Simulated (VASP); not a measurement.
## CrAgSe2: the relaxed cell at several levels

How close do the usual functionals, with and without dispersion, come to the cell of CrAgSe2? The levels: PBEsol, LDA, PBE, r2SCAN and PBEsol + D3(BJ). The start is a cell from a database of measured crystal structures.

Method: PBEsol, spin-polarised from a ferromagnetic start (one magnetic atom a cell); plane waves and PAW (Cr_pv, Ag, Se), in the first sound run; inputs show where later runs differ, in VASP 6.6.1.

The experiments to compare with:

For AgCrSe2, hexagonal delafossite-type, polar R3m (crystals grown by chlorine vapor transport, slightly Ag deficient, 300 K), “The planar triangular S=3/2 magnet AgCrSe2: magnetic frustration, short range correlations, and field tuned anisotropic cycloidal magnetic order” (2021, arxiv:2109.02582) gives, by powder X-ray diffraction: lattice constant a (a, hexagonal setting) 3.6824 ± 0.0003 Å; lattice constant c (c, hexagonal setting) 21.233 ± 0.001 Å.

### Step 1. Set-up

Before any relaxation, the start is as follows. Symmetry: R3m, No. 160, trigonal system. Conventional cell: a = 3.681 Å, b = 3.681 Å, c = 21.210 Å, α = 90.00°, β = 90.00°, γ = 120.00°. Nearest to Cr lie 6 Se at 2.52 to 2.55 Å. Nearest to Ag lie 4 Se at 2.47 to 2.80 Å. Nearest to Se lie 1 Ag at 2.47 Å and 3 Cr at 2.52 Å. Nearest to Se lie 3 Cr at 2.55 Å and 3 Ag at 2.80 Å. Farther neighbours and most contacts between anions are not listed.

### Step 2. Relaxation with PBEsol

Properties are meant for the cell that this level of theory prefers, so cell and atoms are relaxed first (ISIF = 3) until forces and stress are small; EDIFFG sets the threshold. PBEsol restores the gradient expansion of exchange and is tuned for the cells of solids.

Contents of INCAR:

```
SYSTEM = CrAgSe2
PREC = Accurate
ENCUT = 520
EDIFF = 1E-06
NELM = 100
ISMEAR = -1
SIGMA = 0.05
LREAL = .FALSE.
ALGO = Normal
GGA = PS
NBANDS = 27
ISPIN = 2
MAGMOM = 3 0 0 0
LASPH = .TRUE.
LMAXMIX = 4
LORBIT = 11
LWAVE = .FALSE.
LCHARG = .FALSE.
KPAR = 2
IBRION = 2
NSW = 60
ISIF = 3
EDIFFG = -0.01
```

Contents of POSCAR:

```
CrAgSe2
1.0
   -3.6809000000      0.0000000000      0.0000000000
    1.8404500000     -3.1877529088      0.0000000000
    1.8404500000      1.0625843029      7.0700000000
Cr Ag Se
1 1 2
Direct
    0.0000000000      0.0000000000      0.0000000000
    0.3058000000      0.1529000000      0.4587000000
    0.5388000000      0.2694000000      0.8082000000
    0.4670000000      0.7335000000      0.2005000000
```

Contents of KPOINTS:

```
Automatic mesh
0
Gamma
6 6 6
0 0 0
```

The projector-augmented-wave data sets are Cr_pv, Ag and Se (PBE family, release 64).

Launch:

```console
$ mpirun -np 2 vasp_std
```

Output:

```text
[banner, memory and clock lines left out]
running    2 mpi-ranks, on    1 nodes
 distrk:  each k-point on    1 cores,    2 groups
 distr:  one band on    1 cores,    1 groups

 POSCAR found type information on POSCAR CrAgSe
 POSCAR found :  3 types and       4 ions
|                                                                             |
|               ----> ADVICE to this user running VASP <----                  |
|                                                                             |
|     You enforced a specific xc type in the INCAR file but a different       |
|     [... a line on the potential file left out ...]
|     I HOPE YOU KNOW WHAT YOU ARE DOING!                                     |
|                                                                             |

 LDA part: xc-table for (Slater+PW92), standard interpolation
 POSCAR, INCAR and KPOINTS ok, starting setup
 FFT: planning ... GRIDC
 FFT: planning ... GRID_SOFT
 FFT: planning ... GRID
 WAVECAR not read
 entering main loop
       N       E                     dE             d eps       ncg     rms          rms(c)
DAV:   1     0.257308009782E+03    0.25731E+03   -0.17263E+04  3616   0.123E+03
DAV:   2    -0.918146785555E+01   -0.26649E+03   -0.25468E+03  3606   0.310E+02
DAV:   3    -0.239216473626E+02   -0.14740E+02   -0.14440E+02  4233   0.757E+01
DAV:   4    -0.241577257213E+02   -0.23608E+00   -0.23561E+00  4121   0.956E+00
DAV:   5    -0.241631586049E+02   -0.54329E-02   -0.54318E-02  4778   0.136E+00    0.135E+01
DAV:   6    -0.242440498686E+02   -0.80891E-01   -0.15227E+01  3803   0.378E+01    0.159E+01
DAV:   7    -0.225528931829E+02    0.16912E+01   -0.93909E+00  4081   0.445E+01    0.706E+00
DAV:   8    -0.224404419183E+02    0.11245E+00   -0.69233E-01  3749   0.682E+00    0.319E+00
DAV:   9    -0.224148510435E+02    0.25591E-01   -0.18226E-01  4115   0.368E+00    0.109E+00
DAV:  10    -0.224169808196E+02   -0.21298E-02   -0.19196E-02  4221   0.112E+00    0.474E-01
DAV:  11    -0.224161178776E+02    0.86294E-03   -0.37197E-03  4310   0.614E-01    0.165E-01
DAV:  12    -0.224162904118E+02   -0.17253E-03   -0.79251E-04  3980   0.192E-01    0.710E-02
DAV:  13    -0.224162859045E+02    0.45072E-05   -0.89317E-05  4269   0.809E-02    0.390E-02
DAV:  14    -0.224162917476E+02   -0.58431E-05   -0.13739E-05  4188   0.263E-02    0.204E-02
DAV:  15    -0.224162944202E+02   -0.26725E-05   -0.55178E-06  3918   0.148E-02    0.430E-03
DAV:  16    -0.224162944044E+02    0.15745E-07   -0.57574E-07  2221   0.483E-03
   1 F= -.22416294E+02 E0= -.22415824E+02  d E =-.224163E+02  mag=     3.0007
 curvature:   0.00 expect dE= 0.000E+00 dE for cont linesearch  0.000E+00
 trial: gam= 0.00000 g(F)=  0.259E-01 g(S)=  0.509E-01 ort = 0.000E+00 (trialstep = 0.100E+01)
 search vector abs. value=  0.768E-01
 bond charge predicted
       N       E                     dE             d eps       ncg     rms          rms(c)
DAV:   1    -0.231885851848E+02   -0.77229E+00   -0.15922E+01  3618   0.367E+01    0.715E+00
DAV:   2    -0.227847249799E+02    0.40386E+00   -0.40144E+00  3673   0.215E+01    0.625E+00
DAV:   3    -0.224979134209E+02    0.28681E+00   -0.11814E+00  3763   0.159E+01    0.259E+00
DAV:   4    -0.224505192380E+02    0.47394E-01   -0.15478E-01  3709   0.387E+00    0.894E-01
DAV:   5    -0.224442998185E+02    0.62194E-02   -0.21079E-02  3899   0.116E+00    0.431E-01
DAV:   6    -0.224437882569E+02    0.51156E-03   -0.16100E-03  4165   0.476E-01    0.253E-01
DAV:   7    -0.224437025254E+02    0.85732E-04   -0.36484E-04  4146   0.134E-01    0.684E-02
DAV:   8    -0.224436863020E+02    0.16223E-04   -0.65850E-05  4412   0.835E-02    0.214E-02
DAV:   9    -0.224436880729E+02   -0.17709E-05   -0.96164E-06  4240   0.219E-02    0.115E-02
DAV:  10    -0.224436875615E+02    0.51143E-06   -0.10932E-06  2592   0.733E-03
   2 F= -.22443688E+02 E0= -.22443378E+02  d E =-.273932E-01  mag=     2.9995
[... from here on, the cycles between the ionic steps are left out ...]
   3 F= -.22446514E+02 E0= -.22446197E+02  d E =-.302201E-01  mag=     3.0000
   4 F= -.22452090E+02 E0= -.22451807E+02  d E =-.557572E-02  mag=     3.0001
   5 F= -.22454092E+02 E0= -.22453841E+02  d E =-.757705E-02  mag=     3.0002
   6 F= -.22457583E+02 E0= -.22457369E+02  d E =-.349163E-02  mag=     3.0002
   7 F= -.22457815E+02 E0= -.22457608E+02  d E =-.372304E-02  mag=     3.0002
   8 F= -.22457816E+02 E0= -.22457611E+02  d E =-.372473E-02  mag=     3.0002
   9 F= -.22457993E+02 E0= -.22457790E+02  d E =-.176360E-03  mag=     3.0002
  10 F= -.22457998E+02 E0= -.22457795E+02  d E =-.181498E-03  mag=     3.0002
  11 F= -.22457998E+02 E0= -.22457794E+02  d E =-.181927E-03  mag=     3.0002
  12 F= -.22457947E+02 E0= -.22457739E+02  d E =0.514662E-04  mag=     3.0002
 trial-energy change:    0.000051  1 .order    0.000027   -0.000159    0.000213
 step:   0.4245(harm=  0.5355)  dis= 0.00021  next Energy=   -22.458024 (dE=-0.260E-04)
 bond charge predicted
       N       E                     dE             d eps       ncg     rms          rms(c)
DAV:   1    -0.224592555076E+02   -0.13083E-02   -0.20980E-02  3621   0.140E+00    0.295E-01
DAV:   2    -0.224587058896E+02    0.54962E-03   -0.65972E-03  3656   0.942E-01    0.280E-01
DAV:   3    -0.224580635556E+02    0.64233E-03   -0.15646E-03  3739   0.553E-01    0.829E-02
DAV:   4    -0.224580239594E+02    0.39596E-04   -0.12946E-04  3612   0.960E-02    0.374E-02
DAV:   5    -0.224580151229E+02    0.88365E-05   -0.23978E-05  3887   0.391E-02    0.180E-02
DAV:   6    -0.224580142725E+02    0.85043E-06   -0.20427E-06  3176   0.180E-02
  13 F= -.22458014E+02 E0= -.22457810E+02  d E =-.161101E-04  mag=     3.0002
 curvature:  -0.26 expect dE=-0.184E-05 dE for cont linesearch -0.576E-07
 trial: gam= 0.09715 g(F)=  0.523E-05 g(S)=  0.181E-05 ort =-0.529E-05 (trialstep = 0.109E+01)
 search vector abs. value=  0.721E-05
 reached required accuracy - stopping structural energy minimisation
```

Wall time 8.4 min (2 MPI ranks of Intel Xeon Platinum 8375C at 2.90GHz (Ice Lake), shared host); peak memory 0.63 GiB.

Lines that name or quote the potential files are left out of all logs, and their timing lines are given in words.

Parts of OUTCAR (step 2):

```text
ion  position               nearest neighbor table
   1  0.000  0.000  0.000-   3 2.52   3 2.52   3 2.52   4 2.55   4 2.55   4 2.55   2 3.24
   2  0.306  0.153  0.459-   3 2.47   4 2.80   4 2.80   4 2.80   1 3.24
   3  0.539  0.269  0.808-   2 2.47   1 2.52   1 2.52   1 2.52
   4  0.467  0.733  0.200-   1 2.55   1 2.55   1 2.55   2 2.80   2 2.80   2 2.80

  LATTYP: Found a trigonal (rhomboedric) cell.
 ALAT       =     7.3824956216
 COS(alpha) =     0.8756998519

 Subroutine GETGRP returns: Found  6 space group operations
 (whereof  6 operations were pure point group operations)

The static configuration has the point symmetry C_3v.

 Found     32 irreducible k-points:

   k-points           NKPTS =     32   k-points in BZ     NKDIM =     32   number of bands    NBANDS=     27

   dimension x,y,z NGX =    28 NGY =   28 NGZ =   56
   dimension x,y,z NGXF=    56 NGYF=   56 NGZF=  112

   ENCUT  =  520.0 eV  38.22 Ry    6.18 a.u.   6.84  6.84 13.73*2*pi/ulx,y,z

   NELECT =      35.0000    total number of electrons

 k-points in reciprocal lattice and weights: Automatic mesh
   0.00000000  0.00000000  0.00000000       0.005
   0.16666667  0.00000000  0.00000000       0.028
   0.33333333 -0.00000000  0.00000000       0.028
   0.50000000  0.00000000  0.00000000       0.014
   0.00000000  0.16666667 -0.00000000       0.028
   0.16666667  0.16666667 -0.00000000       0.056
   0.33333333  0.16666667  0.00000000       0.056
   0.00000000  0.33333333 -0.00000000       0.028
   0.16666667  0.33333333 -0.00000000       0.056
[...]
0.16666667  0.16666667  0.33333333       0.028
   0.00000000  0.00000000  0.50000000       0.005

 average (electrostatic) potential at core
       1 -70.8262       2 -73.2414       3 -52.7740       4 -52.9895

 E-fermi :   5.5173

 spin component 1
 k-point     1 :       0.0000    0.0000    0.0000
  band No.  band energies     occupation
    ...
     15       3.8267      1.00000
     16       4.0291      1.00000
     17       4.4131      1.00000
     18       5.2963      0.98810
     19       5.2963      0.98810
     20       6.8711      0.00000
     21       7.4273      0.00000
     22       7.4273      0.00000
     23      10.1353      0.00000
     24      11.1414      0.00000
    ...

 k-point     2 :       0.1667    0.0000    0.0000
  band No.  band energies     occupation
    ...
     15       3.5984      1.00000
     16       3.8983      1.00000
     17       4.3523      1.00000
     18       5.0480      0.99992
     19       5.2046      0.99808
     20       6.4181      0.00000
     21       7.2410      0.00000
     22       8.0415      0.00000
     23      11.0209      0.00000
     24      11.1427      0.00000
    ...

 k-point     3 :       0.3333   -0.0000    0.0000
  band No.  band energies     occupation
    ...
     15       3.3129      1.00000
     16       3.5746      1.00000
     17       4.1459      1.00000
     18       4.5275      1.00000
     19       4.5911      1.00000
     20       6.6981      0.00000
     21       7.3454      0.00000
     22       8.1717      0.00000
     23       9.6745      0.00000
     24      11.1389      0.00000
    ...

 k-point     4 :       0.5000    0.0000    0.0000
  band No.  band energies     occupation
    ...
     15       3.0923      1.00000
     16       3.4849      1.00000
     17       4.0124      1.00000
     18       4.2246      1.00000
     19       4.3480      1.00000
     20       7.0508      0.00000
     21       7.4826      0.00000
     22       7.7180      0.00000
     23       8.2461      0.00000
     24      11.1296      0.00000
    ...

 k-point     5 :       0.0000    0.1667   -0.0000
  band No.  band energies     occupation
    ...
     15       3.5542      1.00000
     16       3.9384      1.00000
     17       4.5370      1.00000
     18       4.9526      0.99999
     19       5.2809      0.99123
     20       6.2248      0.00000
     21       7.1724      0.00000
     22       8.1506      0.00000
     23      10.9961      0.00000
     24      11.1423      0.00000
    ...

 k-point     6 :       0.1667    0.1667   -0.0000
  band No.  band energies     occupation
    ...
     15       2.9660      1.00000
     16       3.9233      1.00000
     17       4.2558      1.00000
     18       4.6272      1.00000
     19       5.0741      0.99986
     20       6.2247      0.00000
     21       6.6202      0.00000
     22       9.1001      0.00000
     23      11.1402      0.00000
     24      11.3830      0.00000
    ...

  Total       -0.0025784     -0.0025784     -0.0116924      0.0000000      0.0000000      0.0000000
  in kB       -0.0509578     -0.0509578     -0.2310786      0.0000000      0.0000000      0.0000000
  external PRESSURE =      -0.1109981 kB  Pullay stress =       0.0000000 kB

  energy-cutoff  :      520.00
  volume of cell :       81.07
      direct lattice vectors                 reciprocal lattice vectors
    -3.687078446 -0.000000000 -0.000000000    -0.271217446 -0.156587466  0.096816700
     1.843539223 -3.193103600 -0.000000000     0.000000000 -0.313174931  0.048408350
     1.843539223  1.064367867  6.885864382    -0.000000000 -0.000000000  0.145225050

 POSITION                                       TOTAL-FORCE (eV/Angst)
 -----------------------------------------------------------------------------------
      0.00000     -0.00000      0.00903         0.000000      0.000000     -0.004059
      0.00000     -0.00000      3.09708        -0.000000     -0.000000      0.008760
     -0.00000     -0.00000      5.60102         0.000000      0.000000     -0.003808
      0.00000     -2.12874      1.39719         0.000000      0.000000     -0.000893
 -----------------------------------------------------------------------------------
    total drift:                               -0.000014     -0.000008     -0.000599

  FREE ENERGIE OF THE ION-ELECTRON SYSTEM (eV)
  ---------------------------------------------------
  free  energy   TOTEN  =       -22.4580142725 eV

  energy  without entropy=      -22.4576060796  energy(sigma->0) =      -22.45781018

 reached required accuracy - stopping structural energy minimisation

 total charge
# of ion       s       p       d       tot
------------------------------------------
    1        0.275   6.264   4.119  10.658
    2        0.341   0.248   9.238   9.827
    3        1.444   2.388   0.048   3.880
    4        1.447   2.380   0.050   3.877
--------------------------------------------------
tot          3.507  11.280  13.455  28.242

 magnetization (x)
# of ion       s       p       d       tot
------------------------------------------
    1        0.037   0.038   2.855   2.930
    2        0.007   0.002  -0.003   0.006
    3       -0.005  -0.097   0.013  -0.089
    4       -0.000  -0.055   0.009  -0.046
--------------------------------------------------
tot          0.039  -0.112   2.874   2.801

[... 6 further parts left out ...]
```

The cell holds one magnetic atom, so no antiferromagnetic order fits into it. Experiment finds antiferromagnetic order in this phase (below 32 K, arxiv:2109.02582), so this ferromagnetic run describes another state. The gap is read on the k-mesh alone, so it is an upper bound where the band edges lie off the mesh. The PAW data sets were made with PBE, which is usual practice but a small mismatch for other functionals. The run keeps the 6 symmetry operations of its start, so it cannot find a distortion of lower symmetry.

Relaxation path:

```
step  energy less that of the first step (eV)  largest force (eV/Å)  pressure (GPa)  volume (Å³)
   1                                   0.0000                0.5687           -2.26        82.96
   2                                  -0.0274                0.2261            1.38        79.50
   3                                  -0.0302                0.2817            0.48        80.28
   4                                  -0.0358                0.1359            0.20        80.61
   5                                  -0.0378                0.1602           -0.12        81.05
   6                                  -0.0413                0.0616           -0.10        81.13
   7                                  -0.0415                0.0504           -0.08        81.15
   8                                  -0.0415                0.0510           -0.09        81.16
   9                                  -0.0417                0.0072            0.10        80.97
  10                                  -0.0417                0.0127            0.06        81.00
  11                                  -0.0417                0.0104            0.11        81.00
  12                                  -0.0417                0.0084           -0.16        81.21
  13                                  -0.0417                0.0088           -0.01        81.07
```

```
conventional cell, symmetrised  before   after  change
                         a (Å)   3.681   3.687  +0.2 %
                         b (Å)   3.681   3.687  +0.2 %
                         c (Å)  21.210  20.658  -2.6 %
              volume (Å³/atom)   20.74   20.27  -2.3 %
```

The atoms that moved most (Å, as changes of fractional coordinates times the final cell):

```
atom     dx     dy      dz  length
 Ag2  0.000  0.000  -0.061   0.061
 Se3  0.000  0.000   0.036   0.036
 Se4  0.000  0.000   0.017   0.017
 Cr1  0.000  0.000   0.009   0.009
```

Final coordinates:

```
Cr Ag Se
1.0
    -3.68708    0.00000    0.00000
     1.84354   -3.19310    0.00000
     1.84354    1.06437    6.88586
Cr Ag Se
1 1 2
Direct
  0.00087 0.00044 0.00131
  0.29985 0.14992 0.44977
  0.54227 0.27114 0.81341
  0.46861 0.73430 0.20291
```

This step gave:

* electrons: 35
* bands: 27
* irreducible k-points: 32
* symmetry operations: 6
* free energy (TOTEN): -22.46 eV
* energy at zero smearing: -22.46 eV
* Fermi energy: 5.517 eV
* pressure: -0.01110 GPa
* moment of the cell, from the last line of the log: 3.000 μB
* metallic: no
* valence top at k: 0, 0, 0
* conduction bottom at k: 0, 0.3333, 0.1667
* least direct gap at k: 0, 0.3333, 0.1667
* SCF cycles over all ionic steps: 97
* gap on the k-mesh: 0.4160 eV
* least direct gap on the k-mesh: 0.8579 eV

Spin moment in the PAW sphere by atom:

```
atom  spin moment in the PAW sphere (μB)
 Cr1                                2.93
 Ag2                                0.01
 Se3                               -0.09
 Se4                               -0.05
```

It ends with a largest force of 0.009 eV/Å and a pressure of -0.01 GPa. The volume lies -2.3 % from that of the database's start, which holds the thermal and zero-point expansion of its experiment. The conventional cell has a = 3.687 and c = 20.658 Å.

(Continued in part 2 of 3.)

[Lines on the potential files, build, host, timing and source positions are cut from VASP's logs without a mark.]

[Logs are printed without paths, hosts, clocks, repeated set-up lines and the standing remarks that a program may print on its own settings, such as how far it seeks lower states.]

[Hosts, paths, dates, database ids (printed as entryN), source tags and the programs' standing remarks are cut or masked in the printed files.]

[A measured line is paired with the nearest computed mode of its activity, which favours agreement.]

[In band tables of VASP the shares of atoms and orbitals are scaled to a sum of 1 inside the atoms' spheres.]
